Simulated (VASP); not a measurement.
# ScAu2 (I4/mmm) in VASP: single point with PBEsol

Aim: the single point of ScAu2 with PBEsol.

All numbers are computed with VASP 6.6.1; they aren't measurements. Logs are shortened: lines on timing, memory, paths and dates and some standing lists are left out, and cuts for length are marked.

**1. The cell of the first run**

It takes space group I4/mmm (No. 139, tetragonal). The conventional cell has a = 3.416 Å, b = 3.416 Å, c = 8.531 Å, α = 90.00°, β = 90.00°, γ = 90.00°. Sc (site symmetry 4/mmm) has 10 Au at 2.79 to 2.87 Å and 4 Sc at 3.42 Å within 3.7 Å. Au (site symmetry 4mm) has 5 Sc at 2.79 to 2.87 Å and 9 Au at 2.80 to 3.42 Å within 3.7 Å.

**2. Single point, PBEsol**

The input, INCAR:

```
  PREC = Accurate
  ENCUT = 520
  EDIFF = 1E-6
  ISMEAR = 0
  SIGMA = 0.1
  LREAL = F
  LASPH = T
  NELM = 100
  ALGO = Normal
  ISIF = 2
  LWAVE = F
  LCHARG = F
  GGA = PS
  NBANDS = 24
```

The input, KPOINTS:

```
Automatic mesh
0
Gamma
  16 16 16
```

The input, POSCAR:

```
ScAu2
1.0
   -1.7081848969      1.7081848969      4.2654634631
    1.7081848969     -1.7081848969      4.2654634631
    1.7081848969      1.7081848969     -4.2654634631
Sc Au
1 2
Direct
    0.0000000000      0.0000000000      0.0000000000
    0.6638443758      0.6638443758      0.0000000000
    0.3361556242      0.3361556242      0.0000000000
```

Potentials or basis: VASP PAW PBE potentials, release 64 (Sc_sv, Au).

Started as:

```console
$ cat potpaw_PBE.64/Sc_sv/POTCAR potpaw_PBE.64/Au/POTCAR > POTCAR
$ mpirun -np 1 vasp_std > vasp.out
```

OUTCAR:

```text
PREC = Accurate
   ENCUT = 520
   EDIFF = 1E-6
   ISMEAR = 0
   LREAL = F
   LASPH = T
   NELM = 100
   ISIF = 2
   GGA = PS

 ion  position               nearest neighbor table
   1  0.000  0.000  0.000-   2 2.79   2 2.79   2 2.79   3 2.79   2 2.79   3 2.79   3 2.79   3 2.79
                             2 2.87   3 2.87
   2  0.664  0.664  0.000-   1 2.79   1 2.79   1 2.79   1 2.79   3 2.80   3 2.83   3 2.83   3 2.83
                             3 2.83   1 2.87
   3  0.336  0.336  0.000-   1 2.79   1 2.79   1 2.79   1 2.79   2 2.80   2 2.83   2 2.83   2 2.83
                             2 2.83   1 2.87

  LATTYP: Found a body centered tetragonal cell.
 ALAT       =     3.4163697938
 C/A-ratio  =     2.4970736311

  Lattice vectors:

 A1 = (  -1.7081848969,   1.7081848969,   4.2654634631)
 A2 = (   1.7081848969,  -1.7081848969,   4.2654634631)
 A3 = (   1.7081848969,   1.7081848969,  -4.2654634631)

Analysis of symmetry for initial positions (statically):
=====================================================================
 Subroutine PRICEL returns:
 Original cell was already a primitive cell.

 Routine SETGRP: Setting up the symmetry group for a
 body centered tetragonal supercell.

 Subroutine GETGRP returns: Found 16 space group operations
 (whereof 16 operations were pure point group operations)
 out of a pool of 16 trial point group operations.

The static configuration has the point symmetry D_4h.

Analysis of symmetry for dynamics (positions and initial velocities):
=====================================================================
 Subroutine PRICEL returns:
 Original cell was already a primitive cell.

 Routine SETGRP: Setting up the symmetry group for a
 body centered tetragonal supercell.

 Subroutine GETGRP returns: Found 16 space group operations
 (whereof 16 operations were pure point group operations)
 out of a pool of 16 trial point group operations.

The dynamic configuration has the point symmetry D_4h.

 Subroutine INISYM returns: Found 16 space group operations
 (whereof 16 operations are pure point group operations),
 and found     1 'primitive' translations

----------------------------------------------------------------------------------------

                                     Primitive cell

  volume of cell :      49.7847

  direct lattice vectors                    reciprocal lattice vectors
    -1.708184897  1.708184897  4.265463463     0.000000000  0.292708360  0.117220556
     1.708184897 -1.708184897  4.265463463     0.292708360  0.000000000  0.117220556
     1.708184897  1.708184897 -4.265463463     0.292708360  0.292708360  0.000000000

  length of vectors
     4.902037315  4.902037315  4.902037315     0.315307537  0.315307537  0.413952133

  position of ions in fractional coordinates (direct lattice)
     0.000000000  0.000000000  0.000000000
     0.663844376  0.663844376  0.000000000
     0.336155624  0.336155624  0.000000000

  ion indices of the primitive-cell ions
   primitive index   ion index
                 1           1
                 2           2
                 3           3

----------------------------------------------------------------------------------------

 KPOINTS: Automatic mesh

Automatic generation of k-mesh.
 Grid dimensions read from file:
 generate k-points for:   16   16   16

 Generating k-lattice:

  Cartesian coordinates                     Fractional coordinates (reciprocal lattice)
     0.000000000  0.018294273  0.007326285     0.062500000  0.000000000  0.000000000
     0.018294273  0.000000000  0.007326285     0.000000000  0.062500000  0.000000000
     0.018294273  0.018294273  0.000000000     0.000000000  0.000000000  0.062500000

  Length of vectors
     0.019706721  0.019706721  0.025872008

  Shift w.r.t. Gamma in fractional coordinates (k-lattice)
     0.000000000  0.000000000  0.000000000

 Subroutine IBZKPT returns following result:
 ===========================================

 Found    349 irreducible k-points:

 Following reciprocal coordinates:
            Coordinates               Weight
  0.000000  0.000000  0.000000      1.000000
  0.062500  0.000000 -0.000000      8.000000
  0.125000  0.000000 -0.000000      8.000000
  0.187500  0.000000  0.000000      8.000000
  0.250000  0.000000 -0.000000      8.000000
  0.312500  0.000000 -0.000000      8.000000
[... 16 lines left out ...]
 -0.125000  0.062500  0.000000     16.000000
 -0.062500  0.062500  0.000000      4.000000
 [... further k-points ...]
   k-points           NKPTS =    349   k-points in BZ     NKDIM =    349   number of bands    NBANDS=     24
   number of dos      NEDOS =    301   number of ions     NIONS =      3
   total plane-waves  NPLWV =  46656
   dimension x,y,z NGX =    36 NGY =   36 NGZ =   36
   dimension x,y,z NGXF=    72 NGYF=   72 NGZF=   72
   ions per type =               1   2
   NGX,Y,Z   is equivalent  to a cutoff of  12.21, 12.21, 12.21 a.u.
   NGXF,Y,Z  is equivalent  to a cutoff of  24.42, 24.42, 24.42 a.u.
 SYSTEM =  unknown system
   PREC   = accura    normal or accurate (medium, high low for compatibility)
   ISTART =      0    job   : 0-new  1-cont  2-samecut
   ICHARG =      2    charge: 1-file 2-atom 10-const
   ISPIN  =      1    spin polarized calculation?
   LNONCOLLINEAR =      F non collinear calculations
   LSORBIT =      F    spin-orbit coupling
   LASPH  =      T    aspherical Exc in radial PAW
   ENCUT  =  520.0 eV  38.22 Ry    6.18 a.u.   9.11  9.11  9.11*2*pi/ulx,y,z
   NELM   =    100;   NELMIN=  2; NELMDL= -5     # of ELM steps
   EDIFF  = 0.1E-05   stopping-criterion for ELM
   LREAL  =      F    real-space projection
[... 7 lines left out ...]
   TEBEG  =    0.0;   TEEND  =   0.0 temperature during run
   PSTRESS=    0.0 pullay stress
   NELECT =      33.0000    total number of electrons
   NUPDOWN=      -1.0000    fix difference up-down
   EMIN   =  10.00;   EMAX   =-10.00  energy-range for DOS
   EFERMI =   0.00;   METHOD = LEGACY
   ISMEAR =     0;   SIGMA  =   0.10  broadening in eV -4-tet -1-fermi 0-gaus
   EFERMI_NEDOS =   21; number of points for ismear=-14 and -15
   IALGO  =     38    algorithm
   IMIX   =      4    mixing-type and parameters
     AMIX     =   0.40;   BMIX     =  1.00
     AMIX_MAG =   1.60;   BMIX_MAG =  1.00
  volume/ion in A,a.u.               =      16.59       111.99
  Fermi-wavevector in a.u.,A,eV,Ry     =   1.427406  2.697406 27.721702  2.037488
  Thomas-Fermi vector in A             =   2.547579
   LORBIT       =      0    0 simple, 1 ext, 2 COOP (PROOUT), +10 PAW based schemes
   GGA     = PS    functional components
   LHFCALC =     F    Hartree Fock is set to
   AEXX    =    0.0000 exact exchange contribution
   IVDW    =     0    specifies the selected vdW correction
   LEPSILON=     F    determine dielectric tensor
   LRPA    =     F    only Hartree local field effects (RPA)
 non-spin polarized calculation
 Gauss-broadening in eV      SIGMA  =   0.10
  energy-cutoff  :      520.00
  volume of cell :       49.78
 maximum number of plane-waves:      1364
   NGX = 19   NGY = 19   NGZ = 19

 number of electron      33.0000001 magnetization

 Free energy of the ion-electron system (eV)
  ---------------------------------------------------
  ext. energy  EPLUGINS =         0.00000000
  ---------------------------------------------------
  free energy    TOTEN  =       -16.87482259 eV

  energy without entropy =      -16.86964864  energy(sigma->0) =      -16.87223561

 E-fermi :   8.9378     XC(G=0): -12.6140

 val. band max:        8.9324318556   @ k =  -0.0625   0.4375   0.0625
 cond. band min:       8.9416179699   @ k =   0.3750   0.0625   0.0625
 fundamental gap:      0.0091861143
 Fermi energy:         8.9377854178

 k-point     1 :       0.0000    0.0000    0.0000
  band No.  band energies     occupation
      1     -40.2662      2.00000
      2     -19.0353      2.00000
      3     -18.9715      2.00000
      4     -18.9715      2.00000
      5      -0.4740      2.00000
      6       2.5153      2.00000
[... 16 lines left out ...]
     23      19.2594      0.00000
     24      19.2594      0.00000

 k-point     2 :       0.0625    0.0000   -0.0000
  band No.  band energies     occupation
      1     -40.2657      2.00000
      2     -19.0346      2.00000
      3     -18.9778      2.00000
      4     -18.9710      2.00000
      5      -0.3993      2.00000
      6       2.5258      2.00000
[... 16 lines left out ...]
     23      18.0989      0.00000
     24      19.0452      0.00000

 k-point     3 :       0.1250    0.0000   -0.0000
  band No.  band energies     occupation
      1     -40.2642      2.00000
      2     -19.0326      2.00000
      3     -18.9956      2.00000
      4     -18.9698      2.00000
      5      -0.1794      2.00000
      6       2.5401      2.00000
[... 16 lines left out ...]
     23      16.6421      0.00000
     24      18.5330      0.00000

 k-point     4 :       0.1875    0.0000    0.0000
  band No.  band energies     occupation
      1     -40.2620      2.00000
      2     -19.0302      2.00000
      3     -19.0218      2.00000
      4     -18.9680      2.00000
      5       0.1711      2.00000
      6       2.5209      2.00000
[... 16 lines left out ...]
     23      15.5733      0.00000
     24      17.8451      0.00000

 k-point     5 :       0.2500    0.0000   -0.0000
  band No.  band energies     occupation
      1     -40.2594      2.00000
      2     -19.0536      2.00000
      3     -19.0258      2.00000
      4     -18.9658      2.00000
      5       0.6232      2.00000
      6       2.4331      2.00000
[... 451 lines left out ...]
 k-point    22 :      -0.1875    0.0625    0.0000
  band No.  band energies     occupation
      1     -40.2616      2.00000
      2     -19.0287      2.00000
      3     -19.0215      2.00000
      4     -18.9742      2.00000
      5       0.1791      2.00000
      6       2.5818      2.00000
[... 16 lines left out ...]
     23      15.4877      0.00000
     24      17.5784      0.00000

 k-point    23 :      -0.1250    0.0625    0.0000
  band No.  band energies     occupation
      1     -40.2638      2.00000
      2     -19.0315      2.00000
      3     -18.9953      2.00000
      4     -18.9761      2.00000
      5      -0.1492      2.00000
      6       2.5876      2.00000
[... 16 lines left out ...]
     23      16.6772      0.00000
     24      18.3031      0.00000

 k-point    24 :      -0.0625    0.0625    0.0000
  band No.  band energies     occupation
      1     -40.2652      2.00000
      2     -19.0336      2.00000
      3     -18.9778      2.00000
      4     -18.9769      2.00000
      5      -0.3462      2.00000
      6       2.5534      2.00000
[... 16 lines left out ...]
     23      17.7934      0.00000
     24      18.8872      0.00000

 [... further k-points ...]
[... 5 lines left out ...]
  --------------------------------------------------------------------------------------
  -------------------------------------------------------------------------------------
  Total        3.7052338      3.7052338      3.7091439      0.0000000      0.0000000     -0.0000000
  in kB      119.2422693    119.2422693    119.3681031      0.0000000      0.0000000     -0.0000000
  external PRESSURE =     119.2842139 kB  Pullay stress =       0.0000000 kB

 VOLUME and BASIS-vectors are now :
 -----------------------------------------------------------------------------
  energy-cutoff  :      520.00
  volume of cell :       49.78
      direct lattice vectors                 reciprocal lattice vectors
    -1.708184897  1.708184897  4.265463463     0.000000000  0.292708360  0.117220556
     1.708184897 -1.708184897  4.265463463     0.292708360  0.000000000  0.117220556
     1.708184897  1.708184897 -4.265463463     0.292708360  0.292708360  0.000000000

 POSITION                                       TOTAL-FORCE (eV/Angst)
 -----------------------------------------------------------------------------------
      0.00000      0.00000      0.00000        -0.000000     -0.000000      0.000000
      0.00000      0.00000      5.66321         0.000000      0.000000      0.007098
      0.00000      0.00000      2.86772        -0.000000     -0.000000     -0.007098
 -----------------------------------------------------------------------------------
    total drift:                               -0.000000     -0.000000      0.000000

  FREE ENERGIE OF THE ION-ELECTRON SYSTEM (eV)
  ---------------------------------------------------
  free  energy   TOTEN  =       -16.8748225854 eV

  energy  without entropy=      -16.8696486383  energy(sigma->0) =      -16.87223561
```

Wall time 8.6 min (1 thread of Intel Xeon Platinum 8259CL at 2.50GHz (Skylake/Cascade Lake), shared host); peak memory 0.51 GiB.

What came out:

| Property | Result |
| --- | --- |
| Free energy | -16.8748 eV |
| Pressure | 11.9 GPa |
| Largest force | 0.007 eV/Å |
| Band gap on the k mesh | zero (an odd number of electrons rules out a gap without spin polarisation) |

Forces on the atoms (eV/Å):
```
Sc   0.000  0.000  0.000
Au   0.000  0.000  0.007
Au   0.000  0.000 -0.007
```

Caveat: the cell stands under pressure; the PAW data sets were made with another functional, which shifts forces and pressure a little; spin-orbit coupling is left out, which moves the levels of the heavy elements.
